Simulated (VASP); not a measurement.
# Ta2N: molecular dynamics

Aim: follow Ta2N in time and read averages from the run. The start is a computed cell from the Materials Project.

Main program and level: VASP 6.6.1; LDA; plane waves and PAW (Ta, N).

Most raw output is cut from this account.

## (1) The starting structure

Symmetry: P-3m1, No. 164, trigonal system. Conventional cell: a = 3.113 Å, b = 3.113 Å, c = 4.870 Å, α = 90.00°, β = 90.00°, γ = 120.00°. Nearest to Ta lie 3 N at 2.18 Å. Nearest to N lie 6 Ta at 2.18 Å. Farther neighbours and most contacts between anions are not listed.

## (2) Relax the host

The later steps need the crystal at this functional's own lattice; a raised cutoff keeps the stress reliable while the cell changes.

The input, INCAR:

```
SYSTEM = Ta2N
PREC = Accurate
ENCUT = 520
EDIFF = 1E-06
NELM = 120
ISMEAR = 0
SIGMA = 0.1
LREAL = .FALSE.
ALGO = Normal
GGA = CA
NBANDS = 13
LASPH = .TRUE.
LORBIT = 11
LWAVE = .FALSE.
LCHARG = .FALSE.
KPAR = 4
IBRION = 2
NSW = 40
ISIF = 3
EDIFFG = -0.02
POTIM = 0.4
```

The input, POSCAR:

```
Ta2N
1.0
    3.1128615060      0.0000000000      0.0000000000
   -1.5564307530      2.6958171426      0.0000000000
    0.0000000000      0.0000000000      4.8698410000
Ta N
2 1
Direct
    0.3333333333      0.6666666667      0.2547110000
    0.6666666667      0.3333333333      0.7452890000
    0.0000000000      0.0000000000      0.0000000000
```

The input, KPOINTS:

```
Automatic mesh
0
Gamma
7 7 4
0 0 0
```

PAW data sets: Ta and N (LDA family, release 64).

The run is started by

```console
> mpirun -np 4 vasp_std
```

Elapsed: 13 s, on 4 MPI ranks of AMD EPYC 9R45, shared host; peak memory 0.54 GiB; 38 s of CPU time.

This run has no spin polarisation. Its electron count is odd, so without a moment it is a metal by construction. The k-mesh is coarse for a metal. The data set Ta keeps the semicore shell frozen, which is cheaper and a little less accurate. The run keeps the 12 symmetry operations of its start, so it cannot find a distortion of lower symmetry.

Step by step:

```
step  energy less that of the first step (eV)  largest force (eV/Å)  pressure (GPa)  volume (Å³)
   1                                   0.0000                0.3928          -14.38        40.87
   2                                   0.3323                1.1743           40.26        35.35
   3                                  -0.0926                0.0062           -0.50        39.01
   4                                  -0.0927                0.0208            0.02        38.95
   5                                  -0.0926                0.0310            0.34        38.91
   6                                  -0.0938                0.0157            0.32        38.91
   7                                  -0.0938                0.0185            0.32        38.91
   8                                  -0.0938                0.0218           -0.50        39.01
   9                                  -0.0939                0.0200           -0.04        38.95
```

```csv
"conventional cell, symmetrised",before,after,change
a (Å),3.113,3.073,-1.3 %
b (Å),3.113,3.073,-1.3 %
c (Å),4.870,4.762,-2.2 %
volume (Å³/atom),13.62,12.98,-4.7 %
```

Final coordinates:

```
Ta N
1.0
     3.07327    0.00000    0.00000
    -1.53663    2.66153    0.00000
     0.00000    0.00000    4.76242
Ta N
2 1
Direct
  0.33333 0.66667 0.25387
  0.66667 0.33333 0.74613
  0.00000 0.00000 0.00000
```

This step gave:

```
electronic cycles                               : 56
electrons                                       : 15
free energy (TOTEN)                             : -37.80 eV
energy at zero smearing                         : -37.80 eV
Fermi energy                                    : 8.133 eV
labelled metallic, from the levels on this mesh : yes
```

The run ended after 9 ionic steps, 0.094 eV below its first step, once forces and stress met EDIFFG = -0.02.

## (3) Molecular dynamics

System of this step: Ta2N. Symmetry: P-3m1, No. 164, trigonal system. Conventional cell: a = 3.073 Å, b = 3.073 Å, c = 4.762 Å, α = 90.00°, β = 90.00°, γ = 120.00°. Nearest to Ta lie 3 N at 2.15 Å. Nearest to N lie 6 Ta at 2.15 Å. Farther neighbours and most contacts between anions are not listed.

Few k-points, a looser threshold and, at fixed cell, a modest cutoff make many steps affordable, at some cost in the accuracy of forces and more in that of pressure. The electronic smearing is set to the highest ionic temperature of the stage, and to no less than 300 K.

The input, INCAR:

```
SYSTEM = Ta2N
PREC = Normal
ENCUT = 340
EDIFF = 1E-04
NELM = 120
ISMEAR = -1
SIGMA = 0.0431
LREAL = Auto
ALGO = VeryFast
GGA = CA
NBANDS = 116
LASPH = .TRUE.
LWAVE = .FALSE.
LCHARG = .FALSE.
KPAR = 4
IBRION = 0
NSW = 150
POTIM = 1
TEBEG = 500
TEEND = 500
ISYM = 0
ISIF = 2
NELMIN = 4
MAXMIX = 40
NBLOCK = 1
RANDOM_SEED = 4888 0 0
NWRITE = 1
MDALGO = 5
CSVR_PERIOD = 20
```

The input, POSCAR:

```
Ta2N
1.0
   -4.6099049552      2.6615298668      4.7624170533
    4.6099049552     -2.6615298668      4.7624170533
    4.6099049550      7.9845896004    -14.2872511599
Ta N
24 12
Direct
    0.4602661455      0.2935994788      0.1666666667
    0.9602661455      0.7935994788      0.1666666667
    0.9602661455      0.2935994788      0.3333333333
    0.4602661455      0.7935994788      0.3333333333
    0.4602661455      0.2935994788      0.5000000000
    0.9602661455      0.7935994788      0.5000000000
    0.9602661455      0.2935994788      0.6666666667
    0.4602661455      0.7935994788      0.6666666667
    0.4602661454      0.2935994788      0.8333333333
    0.9602661455      0.7935994788      0.8333333333
    0.9602661455      0.2935994788      0.0000000000
    0.4602661455      0.7935994788      0.0000000000
    0.5397338546      0.7064005213      0.1666666667
    0.0397338546      0.2064005213      0.1666666667
    0.0397338546      0.7064005213      0.3333333333
    0.5397338546      0.2064005213      0.3333333333
    0.5397338546      0.7064005213      0.5000000000
    0.0397338546      0.2064005213      0.5000000000
    0.0397338545      0.7064005213      0.6666666667
    0.5397338546      0.2064005213      0.6666666667
    0.5397338546      0.7064005213      0.8333333333
    0.0397338546      0.2064005213      0.8333333333
    0.0397338546      0.7064005213      0.0000000000
    0.5397338545      0.2064005213      0.0000000000
    0.0000000000      0.0000000000      0.0000000000
    0.5000000000      0.5000000000      0.0000000000
    0.5000000000      0.0000000000      0.1666666667
    0.0000000000      0.5000000000      0.1666666667
    0.0000000000      0.0000000000      0.3333333333
    0.5000000000      0.5000000000      0.3333333333
    0.5000000000      0.0000000000      0.5000000000
    0.0000000000      0.5000000000      0.5000000000
    0.0000000000      0.0000000000      0.6666666667
    0.5000000000      0.5000000000      0.6666666667
    0.5000000000      0.0000000000      0.8333333333
    0.0000000000      0.5000000000      0.8333333333
```

The input, KPOINTS:

```
Automatic mesh
0
Gamma
2 2 2
0 0 0
```

The run is started by

```console
> mpirun -np 4 vasp_std
```

Wall time 35 min (4 MPI ranks); peak memory 2.1 GiB; 2.1 h of CPU time.

Rows from the run:

```csv
time (fs),T (K),potential (meV/atom)
1.0,466,0.0
11.0,406,19.6
21.0,473,29.3
31.0,391,24.2
41.0,354,55.2
51.0,328,73.3
61.0,414,71.2
71.0,313,87.5
80.0,381,83.2
90.0,376,77.1
100.0,489,70.1
110.0,502,64.3
120.0,429,62.5
130.0,411,59.4
140.0,503,57.4
150.0,523,55.3
```

Mean square displacement at the end: Ta 0.015 Å², N 0.011 Å².

Positions (Å) and forces (eV/Å) at 150.0 fs:

```xyz
36
Lattice="-4.610 2.662 4.762 4.610 -2.662 4.762 4.610 7.985 -14.287" Properties=species:S:1:pos:R:3:forces:R:3 pbc="T T T"
Ta   -0.060    1.815    1.179   -0.571    0.120   -0.056
Ta   -0.082    1.881    5.980    0.047   -0.877   -0.269
Ta   -1.667    4.506    1.162    2.116   -1.342    1.481
Ta    3.008    1.859    1.283    0.270   -0.667   -1.556
Ta    1.449    4.508   -3.585    0.798   -0.507    1.024
Ta    1.574    4.384    1.203   -0.353    0.815    0.552
Ta   -0.034    7.193   -3.433    0.114   -0.971   -1.044
Ta    4.563    4.431   -3.541    1.062   -0.109    0.181
Ta    3.002    7.158   -8.290    0.392   -0.089   -0.044
Ta    2.933    7.161   -3.530    1.104   -0.175   -0.599
Ta   -3.153    1.839    5.979    0.798   -0.601   -0.517
Ta    6.008    7.123   -8.248    1.156    0.838   -1.037
Ta    1.542    0.860    3.427    0.014   -0.133    1.401
Ta    1.556    0.815   -1.261    0.401    0.855    0.118
Ta    4.635    0.824   -1.144    0.846    0.047   -1.672
Ta    0.084    3.544   -1.180   -0.596   -0.053   -0.895
Ta    3.236    3.489   -1.217   -1.648    0.111   -0.760
Ta    3.190    3.490   -5.989   -0.216    0.272    0.539
Ta    6.294    3.473   -5.947   -0.753    0.193   -0.286
Ta    1.641    6.144   -5.882   -0.017    0.648   -1.323
Ta    4.639    6.190   -6.010    0.456   -0.327    0.986
Ta    4.660    6.136  -10.779    0.317    0.362   -0.994
Ta    3.181   -1.765    3.512   -1.022   -0.022    0.550
Ta    3.096    8.763  -10.817    0.577    0.760    0.343
N     0.017   10.617   -9.519   -0.743    0.626   -0.220
N     4.612    7.872   -9.601   -0.530    1.462    0.652
N     2.964    0.070    4.754    0.866   -0.994   -0.166
N    -1.537    2.682    4.684   -0.681   -0.421    1.168
N    -2.995    5.290   -0.028   -2.104    0.908   -0.616
N     1.542    2.637   -0.099    0.743   -0.128    1.226
N     4.602    2.673   -0.008    0.357   -0.183    0.923
N     4.728    2.641   -4.725   -1.054    0.247   -0.424
N    -1.390    7.944   -4.772   -1.640    0.292    0.534
N     3.181    5.278   -4.734   -1.205    0.436   -0.131
N     1.586    8.031   -9.573   -0.891   -0.525    0.628
N     6.055    5.396   -9.517    1.586   -0.869    0.302
```

Numbers from this step:

```yaml
electronic_cycles: 619
electrons: 180
mean_temperature_over_the_second_half: 453.6 K
mean_potential_energy_over_the_second_half: -12.51 eV/atom
```

Second half of the stage. Table of pair distribution g(r) by r; read off at these points:

```
r (Å)  Ta-Ta   Ta-N    N-N
 0.04      0      0      0
 0.21      0      0      0
 0.39      0      0      0
 0.56      0      0      0
 0.64      0      0      0
 0.81      0      0      0
 0.99      0      0      0
 1.16      0      0      0
 1.33      0      0      0
 1.50      0      0      0
 1.67      0      0      0
 1.84      0      0      0
 1.93      0  0.096      0
 2.10      0   7.66      0
 2.27      0   3.87      0
 2.44      0  0.086      0
 2.61      0      0      0
 2.79   1.78      0  0.102
 2.96   4.67      0   3.75
 3.04   6.49      0   8.87
 3.21   2.01      0   2.79
 3.39      0      0  0.166
 3.56      0  0.411      0
 3.73      0   2.20      0
 3.90      0   3.43      0
 4.07  0.689   1.17      0
 4.16  0.938  0.087      0
 4.33   1.46      0      0
 4.50  0.578  0.008      0
 4.67  0.365  0.761  0.763
 4.84  0.411   3.11  0.913
 5.01  0.722   2.56  0.006
 5.19   2.09  0.183   1.00
 5.27   2.89  0.001   2.35
 5.36   2.37      0   2.64
 5.44   2.01      0   1.33
 5.61   2.05  0.093   5.05
 5.70   2.20  0.629   5.27
 5.79   1.18   1.69   1.84
 5.96  0.231   1.38  0.367
```

Beyond half the shortest lattice vector, 3.6 Å, g(r) counts periodic images.

From every step, with the plain mean of all displacements taken off; figures from the saved frames alone differ a little. The mean square displacement by time:

```csv
time (fs),Ta (Å²),N (Å²)
5,2.0e-4,0.0021
10,7.0e-4,0.0064
15,0.0016,0.0093
20,0.0029,0.008
25,0.0045,0.0043
30,0.0062,0.0023
35,0.0079,0.0038
40,0.01,0.0079
45,0.0123,0.0111
50,0.0146,0.0109
55,0.0167,0.0088
60,0.0187,0.0084
65,0.0204,0.011
70,0.0218,0.0141
75,0.0229,0.0157
80,0.0237,0.0157
85,0.0241,0.0147
90,0.0243,0.0132
95,0.0241,0.0112
100,0.0237,0.0092
105,0.0232,0.0075
110,0.0227,0.0064
115,0.0221,0.0065
120,0.0214,0.0078
125,0.0206,0.0094
130,0.0196,0.0112
135,0.0185,0.0124
140,0.0173,0.0125
145,0.0162,0.0118
```

## (4) Results

```json
{"stage 1 (csvr, 500 to 500 K)": "mean temperature over the second half 454 K"}
```

Over the second half of the last stage the temperature averages 454 K, against a target of 500 K at its end. The stage lasts 149 fs, and over its second half the mean square displacements average 0.021 Å² for Ta and 0.011 Å² for N. In the last stage all atoms vibrate about fixed places. The run is short and the cell small, so averages carry sampling noise and a crystal can overheat past its melting point. The mean temperature lies 9 % under its target: the short run had not settled, so its averages are not those of equilibrium. Pair distances beyond half the cell's width count periodic images.

[Lines on the potential files, build, host, timing and source positions are cut from VASP's logs without a mark.]

[Logs are printed without paths, hosts, clocks, repeated set-up lines and the standing remarks that a program may print on its own settings, such as how far it seeks lower states.]

[Hosts, paths, dates, database ids (printed as entryN), source tags and the programs' standing remarks are cut or masked in the printed files.]

[Runs that stopped without an error message from VASP are left out.]
